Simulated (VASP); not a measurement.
# Si (P6_3/mmc) in VASP: single point with PBE

Aim: the single point of Si with PBE.

Program: VASP 6.6.1. These are calculated values, not measurements. Logs are shortened: lines on timing, memory, paths and dates and some standing lists are left out, and cuts for length are marked.

### 1 The cell of the first run

Symmetry: P6_3/mmc, No. 194, hexagonal system. The conventional cell has a = 3.795 Å, b = 3.795 Å, c = 12.710 Å, α = 90.00°, β = 90.00°, γ = 120.00°. Si (site symmetry 3m) has 4 Si at 2.33 to 2.38 Å within 3.1 Å. Si (site symmetry 3m) has 4 Si at 2.33 to 2.38 Å within 3.1 Å.

### 2 Single point, PBE

INCAR reads:

```
ALGO = Normal
EDIFF = 1E-6
ENCUT = 520
GGA = PE
ISIF = 2
ISMEAR = 0
LASPH = True
LCHARG = True
LELF = True
LREAL = Auto
LVHAR = True
LWAVE = False
NBANDS = 86
NELM = 100
PREC = Accurate
SIGMA = 0.05
```

KPOINTS reads:

```
k-points
0
Gamma
  3 3 1
```

POSCAR reads:

```
Si
1.0
    7.5896000000      0.0000000000      0.0000000000
   -3.7948000000      6.5727860000      0.0000000000
    0.0000000000      0.0000000000     12.7099000000
Si
32
Direct
    0.0000000000      0.0000000000      0.4062000000
    0.0000000000      0.5000000000      0.4062000000
    0.5000000000      0.0000000000      0.4062000000
    0.5000000000      0.5000000000      0.4062000000
    0.0000000000      0.0000000000      0.9062000000
    0.0000000000      0.5000000000      0.9062000000
    0.5000000000      0.0000000000      0.9062000000
    0.5000000000      0.5000000000      0.9062000000
    0.0000000000      0.0000000000      0.0938000000
    0.0000000000      0.5000000000      0.0938000000
    0.5000000000      0.0000000000      0.0938000000
    0.5000000000      0.5000000000      0.0938000000
    0.0000000000      0.0000000000      0.5938000000
    0.0000000000      0.5000000000      0.5938000000
    0.5000000000      0.0000000000      0.5938000000
    0.5000000000      0.5000000000      0.5938000000
    0.1666670000      0.3333330000      0.3437000000
    0.1666670000      0.8333330000      0.3437000000
    0.6666670000      0.3333330000      0.3437000000
    0.6666670000      0.8333330000      0.3437000000
    0.3333330000      0.1666670000      0.8437000000
    0.3333330000      0.6666670000      0.8437000000
    0.8333330000      0.1666670000      0.8437000000
    0.8333330000      0.6666670000      0.8437000000
    0.1666670000      0.3333330000      0.1563000000
    0.1666670000      0.8333330000      0.1563000000
    0.6666670000      0.3333330000      0.1563000000
    0.6666670000      0.8333330000      0.1563000000
    0.3333330000      0.1666670000      0.6563000000
    0.3333330000      0.6666670000      0.6563000000
    0.8333330000      0.1666670000      0.6563000000
    0.8333330000      0.6666670000      0.6563000000
```

Potentials or basis: VASP PAW PBE potentials, release 64 (Si).

Command:

```console
$ cat potpaw_PBE.64/Si/POTCAR > POTCAR
$ mpirun -np 1 vasp_std > vasp.out
```

OUTCAR:

```text
EDIFF = 1E-6
   ENCUT = 520
   GGA = PE
   ISIF = 2
   ISMEAR = 0
   LASPH = True
   LREAL = Auto
   NELM = 100
   PREC = Accurate

 ion  position               nearest neighbor table
   1  0.000  0.000  0.406-  17 2.33  20 2.33  18 2.33  13 2.38
   2  0.000  0.500  0.406-  18 2.33  19 2.33  17 2.33  14 2.38
   3  0.500  0.000  0.406-  19 2.33  18 2.33  20 2.33  15 2.38
   4  0.500  0.500  0.406-  20 2.33  17 2.33  19 2.33  16 2.38
   5  0.000  0.000  0.906-  24 2.33  21 2.33  23 2.33   9 2.38
   6  0.000  0.500  0.906-  23 2.33  22 2.33  24 2.33  10 2.38
[... 24 lines left out ...]
  31  0.833  0.167  0.656-  14 2.33  15 2.33  13 2.33  23 2.38
  32  0.833  0.667  0.656-  13 2.33  16 2.33  14 2.33  24 2.38

  LATTYP: Found a hexagonal cell.
 ALAT       =     7.5896000000
 C/A-ratio  =     1.6746468852

  Lattice vectors:

 A1 = (   7.5896000000,   0.0000000000,   0.0000000000)
 A2 = (  -3.7948000000,   6.5727860000,   0.0000000000)
 A3 = (   0.0000000000,   0.0000000000,  12.7099000000)

Analysis of symmetry for initial positions (statically):
=====================================================================
 Subroutine PRICEL returns following result:

  LATTYP: Found a hexagonal cell.
 ALAT       =     3.7948000000
 C/A-ratio  =     3.3492937704

  Lattice vectors:

 A1 = (   3.7948000000,   0.0000000000,   0.0000000000)
 A2 = (  -1.8974000000,   3.2863930000,   0.0000000000)
 A3 = (   0.0000000000,   0.0000000000,  12.7099000000)

   4 primitive cells build up your supercell.

 Routine SETGRP: Setting up the symmetry group for a
 hexagonal supercell.

 Subroutine GETGRP returns: Found 24 space group operations
 (whereof 12 operations were pure point group operations)
 out of a pool of 24 trial point group operations.

The static configuration has the point symmetry D_3d.
 The point group associated with its full space group is D_6h.

Analysis of symmetry for dynamics (positions and initial velocities):
=====================================================================
 Subroutine PRICEL returns following result:

  LATTYP: Found a hexagonal cell.
 ALAT       =     3.7948000000
 C/A-ratio  =     3.3492937704

  Lattice vectors:

 A1 = (   3.7948000000,   0.0000000000,   0.0000000000)
 A2 = (  -1.8974000000,   3.2863930000,   0.0000000000)
 A3 = (   0.0000000000,   0.0000000000,  12.7099000000)

   4 primitive cells build up your supercell.

 Routine SETGRP: Setting up the symmetry group for a
 hexagonal supercell.

 Subroutine GETGRP returns: Found 24 space group operations
 (whereof 12 operations were pure point group operations)
 out of a pool of 24 trial point group operations.

The dynamic configuration has the point symmetry D_3d.
 The point group associated with its full space group is D_6h.

 Subroutine INISYM returns: Found 24 space group operations
 (whereof 12 operations are pure point group operations),
 and found     4 'primitive' translations

----------------------------------------------------------------------------------------

                                     Primitive cell

  volume of cell :     158.5078

  direct lattice vectors                    reciprocal lattice vectors
     3.794800000  0.000000000  0.000000000     0.263518499  0.152142486  0.000000000
    -1.897400000  3.286393000  0.000000000     0.000000000  0.304284971  0.000000000
     0.000000000  0.000000000 12.709900000     0.000000000  0.000000000  0.078678825

  length of vectors
     3.794800000  3.794799825 12.709900000     0.304284957  0.304284971  0.078678825

  position of ions in fractional coordinates (direct lattice)
     0.000000000  0.000000000  0.406200000
     0.000000000  0.000000000  0.906200000
     0.000000000  0.000000000  0.093800000
     0.000000000  0.000000000  0.593800000
     0.333334000  0.666666000  0.343700000
     0.666666000  0.333334000  0.843700000
     0.333334000  0.666666000  0.156300000
     0.666666000  0.333334000  0.656300000

  ion indices of the primitive-cell ions
   primitive index   ion index
                 1           1
                 2           5
                 3           9
                 4          13
                 5          18
                 6          23
                 7          26
                 8          31

----------------------------------------------------------------------------------------

 KPOINTS: k-points

Automatic generation of k-mesh.
 Grid dimensions read from file:
 generate k-points for:    3    3    1

 Generating k-lattice:

  Cartesian coordinates                     Fractional coordinates (reciprocal lattice)
     0.043919750  0.025357081  0.000000000     0.333333333 -0.000000000  0.000000000
     0.000000000  0.050714162  0.000000000     0.000000000  0.333333333  0.000000000
     0.000000000  0.000000000  0.078678825     0.000000000  0.000000000  1.000000000

  Length of vectors
     0.050714160  0.050714162  0.078678825

  Shift w.r.t. Gamma in fractional coordinates (k-lattice)
     0.000000000  0.000000000  0.000000000

 Subroutine IBZKPT returns following result:
 ===========================================

 Found      3 irreducible k-points:

 Following reciprocal coordinates:
            Coordinates               Weight
  0.000000  0.000000  0.000000      1.000000
  0.333333  0.000000  0.000000      6.000000
  0.333333  0.333333  0.000000      2.000000
   k-points           NKPTS =      3   k-points in BZ     NKDIM =      3   number of bands    NBANDS=     86
   number of dos      NEDOS =    301   number of ions     NIONS =     32
   total plane-waves  NPLWV = 301056
   dimension x,y,z NGX =    56 NGY =   56 NGZ =   96
   dimension x,y,z NGXF=   112 NGYF=  112 NGZF=  192
   ions per type =              32
   NGX,Y,Z   is equivalent  to a cutoff of  12.27, 12.27, 12.56 a.u.
   NGXF,Y,Z  is equivalent  to a cutoff of  24.53, 24.53, 25.11 a.u.
 SYSTEM =  unknown system
   PREC   = accura    normal or accurate (medium, high low for compatibility)
   ISTART =      0    job   : 0-new  1-cont  2-samecut
   ICHARG =      2    charge: 1-file 2-atom 10-const
   ISPIN  =      1    spin polarized calculation?
   LNONCOLLINEAR =      F non collinear calculations
   LSORBIT =      F    spin-orbit coupling
   LASPH  =      T    aspherical Exc in radial PAW
   ENCUT  =  520.0 eV  38.22 Ry    6.18 a.u.  14.11 14.11 23.63*2*pi/ulx,y,z
   NELM   =    100;   NELMIN=  2; NELMDL= -5     # of ELM steps
   EDIFF  = 0.1E-05   stopping-criterion for ELM
   LREAL  =      T    real-space projection
   EDIFFG = 0.1E-04   stopping-criterion for IOM
   NSW    =      0    number of steps for IOM
   IBRION =     -1    ionic relax: 0-MD 1-quasi-New 2-CG
   NFREE  =      0    steps in history (QN), initial steepest desc. (CG)
   ISIF   =      2    stress and relaxation
   ISYM   =      2    0-nonsym 1-usesym 2-fastsym
   POTIM  = 0.5000    time-step for ionic-motion
   TEBEG  =    0.0;   TEEND  =   0.0 temperature during run
   PSTRESS=    0.0 pullay stress
   NELECT =     128.0000    total number of electrons
   NUPDOWN=      -1.0000    fix difference up-down
   EMIN   =  10.00;   EMAX   =-10.00  energy-range for DOS
   EFERMI =   0.00;   METHOD = LEGACY
   ISMEAR =     0;   SIGMA  =   0.05  broadening in eV -4-tet -1-fermi 0-gaus
   EFERMI_NEDOS =   21; number of points for ismear=-14 and -15
   IALGO  =     38    algorithm
   IMIX   =      4    mixing-type and parameters
     AMIX     =   0.40;   BMIX     =  1.00
     AMIX_MAG =   1.60;   BMIX_MAG =  1.00
  volume/ion in A,a.u.               =      19.81       133.71
  Fermi-wavevector in a.u.,A,eV,Ry     =   0.960376  1.814848 12.548955  0.922322
  Thomas-Fermi vector in A             =   2.089655
   LORBIT       =      0    0 simple, 1 ext, 2 COOP (PROOUT), +10 PAW based schemes
   GGA     = PE    functional components
   LHFCALC =     F    Hartree Fock is set to
   AEXX    =    0.0000 exact exchange contribution
   IVDW    =     0    specifies the selected vdW correction
   LEPSILON=     F    determine dielectric tensor
   LRPA    =     F    only Hartree local field effects (RPA)
 non-spin polarized calculation
 Gauss-broadening in eV      SIGMA  =   0.05
  energy-cutoff  :      520.00
  volume of cell :      634.03
 maximum number of plane-waves:     17112
   NGX = 29   NGY = 29   NGZ = 47

 number of electron     128.0000006 magnetization

 Free energy of the ion-electron system (eV)
  ---------------------------------------------------
  ext. energy  EPLUGINS =         0.00000000
  ---------------------------------------------------
  free energy    TOTEN  =      -172.87216641 eV

  energy without entropy =     -172.87216641  energy(sigma->0) =     -172.87216641

 E-fermi :   6.2948     XC(G=0):  -9.4473

 val. band max:        6.0579866679   @ k =   0.0000   0.0000   0.0000
 cond. band min:       6.6626605953   @ k =   0.0000   0.0000   0.0000
 fundamental gap:      0.6046739274
 Fermi energy:         6.2947952449

 k-point     1 :       0.0000    0.0000    0.0000
  band No.  band energies     occupation
      1      -6.1057      2.00000
      2      -5.3515      2.00000
      3      -5.3158      2.00000
      4      -3.8993      2.00000
      5      -3.7799      2.00000
      6      -3.7799      2.00000
[... 68 lines left out ...]
     75       7.5077      0.00000
     76       7.5077      0.00000

 k-point     2 :       0.3333    0.0000    0.0000
  band No.  band energies     occupation
      1      -5.7745      2.00000
      2      -5.0253      2.00000
      3      -4.9868      2.00000
      4      -4.8240      2.00000
      5      -4.1077      2.00000
      6      -4.0507      2.00000
[... 68 lines left out ...]
     75       8.1830      0.00000
     76       8.4323      0.00000

 k-point     3 :       0.3333    0.3333    0.0000
  band No.  band energies     occupation
      1      -5.1293      2.00000
      2      -5.1293      2.00000
      3      -5.1293      2.00000
      4      -4.3959      2.00000
      5      -4.3959      2.00000
      6      -4.3959      2.00000
[... 68 lines left out ...]
     75       8.8325      0.00000
     76       8.9484      0.00000
 [bands above 76 left out]

------------------------ aborting loop because EDIFF is reached ----------------------------------------

  FORCE on cell =-STRESS in cart. coord.  units (eV):
  Direction    XX          YY          ZZ          XY          YZ          ZX
  --------------------------------------------------------------------------------------
  -------------------------------------------------------------------------------------
  Total       18.9068084     18.9068061     -2.9149645      0.0000000      0.0000000      0.0000000
  in kB       47.7769357     47.7769298     -7.3660275      0.0000000      0.0000000      0.0000000
  external PRESSURE =      29.3959460 kB  Pullay stress =       0.0000000 kB

 VOLUME and BASIS-vectors are now :
 -----------------------------------------------------------------------------
  energy-cutoff  :      520.00
  volume of cell :      634.03
      direct lattice vectors                 reciprocal lattice vectors
     7.589600000  0.000000000  0.000000000     0.131759249  0.076071243  0.000000000
    -3.794800000  6.572786000  0.000000000     0.000000000  0.152142486  0.000000000
     0.000000000  0.000000000 12.709900000     0.000000000  0.000000000  0.078678825

 POSITION                                       TOTAL-FORCE (eV/Angst)
 -----------------------------------------------------------------------------------
      0.00000      0.00000      5.16276         0.000000     -0.000000      0.402691
     -1.89740      3.28639      5.16276        -0.000000      0.000000      0.402691
      3.79480      0.00000      5.16276         0.000000      0.000000      0.402691
      1.89740      3.28639      5.16276        -0.000000     -0.000000      0.402691
      0.00000      0.00000     11.51771         0.000000      0.000000      0.402691
     -1.89740      3.28639     11.51771         0.000000      0.000000      0.402691
[... 24 lines left out ...]
      5.69220      1.09547      8.34151        -0.000000      0.000000      0.139511
      3.79480      4.38186      8.34151         0.000000      0.000000      0.139511
 -----------------------------------------------------------------------------------
    total drift:                                0.000000     -0.000000     -0.000000

  FREE ENERGIE OF THE ION-ELECTRON SYSTEM (eV)
  ---------------------------------------------------
  free  energy   TOTEN  =      -172.8721664136 eV

  energy  without entropy=     -172.8721664136  energy(sigma->0) =     -172.87216641
```

Run time: 3.5 min. Hardware: 1 thread of Intel Xeon Platinum 8375C at 2.90GHz (Ice Lake), shared host; peak memory 0.61 GiB.

What came out:

```
Free energy            : -172.8722 eV
Pressure               : 2.9 GPa
Largest force          : 0.403 eV/Å
Band gap on the k mesh : 0.60 eV
```

Forces in eV/Å, atoms in the order of the input:
```
Si   0.000  0.000  0.403
Si   0.000  0.000  0.403
Si   0.000  0.000  0.403
Si   0.000  0.000  0.403
Si   0.000  0.000  0.403
Si   0.000  0.000  0.403
Si   0.000  0.000  0.403
Si   0.000  0.000  0.403
Si   0.000  0.000 -0.403
Si   0.000  0.000 -0.403
Si   0.000  0.000 -0.403
Si   0.000  0.000 -0.403
Si   0.000  0.000 -0.403
Si   0.000  0.000 -0.403
Si   0.000  0.000 -0.403
Si   0.000  0.000 -0.403
Si   0.000  0.000 -0.140
Si   0.000  0.000 -0.140
Si   0.000  0.000 -0.140
Si   0.000  0.000 -0.140
Si   0.000  0.000 -0.140
Si   0.000  0.000 -0.140
Si   0.000  0.000 -0.140
Si   0.000  0.000 -0.140
Si   0.000  0.000  0.140
Si   0.000  0.000  0.140
Si   0.000  0.000  0.140
Si   0.000  0.000  0.140
Si   0.000  0.000  0.140
Si   0.000  0.000  0.140
Si   0.000  0.000  0.140
Si   0.000  0.000  0.140
```

Stress tensor (GPa, compression positive):
```
 4.78  0.00  0.00
 0.00  4.78  0.00
 0.00  0.00 -0.74
```

Caveat: the k points lie up to 0.49 Å⁻¹ apart.
